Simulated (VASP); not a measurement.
**ZrGe2S: work function with PBE**

Slab: ZrGe2S, a slab with vacuum.

```
Ge Zr S
1.0
     3.62600    0.00000    0.00000
     0.00000    3.62600    0.00000
     0.00000    0.00000   23.01900
Ge Zr S
4 2 2
Direct
  0.00000 0.00000 0.32582
  0.50000 0.50000 0.32582
  0.00000 0.00000 0.67418
  0.50000 0.50000 0.67418
  0.00000 0.50000 0.42197
  0.50000 0.00000 0.57803
  0.50000 0.00000 0.45750
  0.00000 0.50000 0.54250
```

```json
{"Program": "VASP 6.6.1", "Task": "work function", "Functional": "PBE", "Potentials or basis": "VASP PAW PBE potentials, release 64 (Ge_d, Zr_sv, S)", "Cutoff": "520 eV", "k mesh": "7 × 7 × 1", "Occupations": "fermi-dirac, width 0.05 eV", "Spin": "no spin polarisation", "Dipole correction": "yes", "Further INCAR settings": "ALGO = Normal; EDIFF = 1e-06; EFIELD = 0.3"}
```

```
Largest force          : 1.437 eV/Å
Band gap on the k mesh : none (metal or under the smearing width)
```

Forces on the atoms (eV/Å):
```
Ge   0.000  0.000 -0.673
Ge   0.000  0.000 -0.673
Ge   0.000  0.000  0.670
Ge   0.000  0.000  0.670
Zr   0.000  0.000  1.437
Zr   0.000  0.000 -1.433
S    0.000  0.000  0.103
S    0.000  0.000 -0.101
```

Levels at points of the mesh, in eV from the Fermi level:
```
           k point  band 42  band 43  band 44  band 45  band 46  band 47  band 48  band 49  band 50  band 51
(0.00, 0.00, 0.00)    -1.68    -1.68    -1.67    -1.67    -1.08    -0.28     0.03     1.43     1.55     1.75
```

Run time: 12 min on 1 thread of Intel(R) Xeon(R) Platinum 8259CL CPU @ 2.50GHz (Skylake/Cascade Lake) (shared host), peak memory 0.42 GiB.
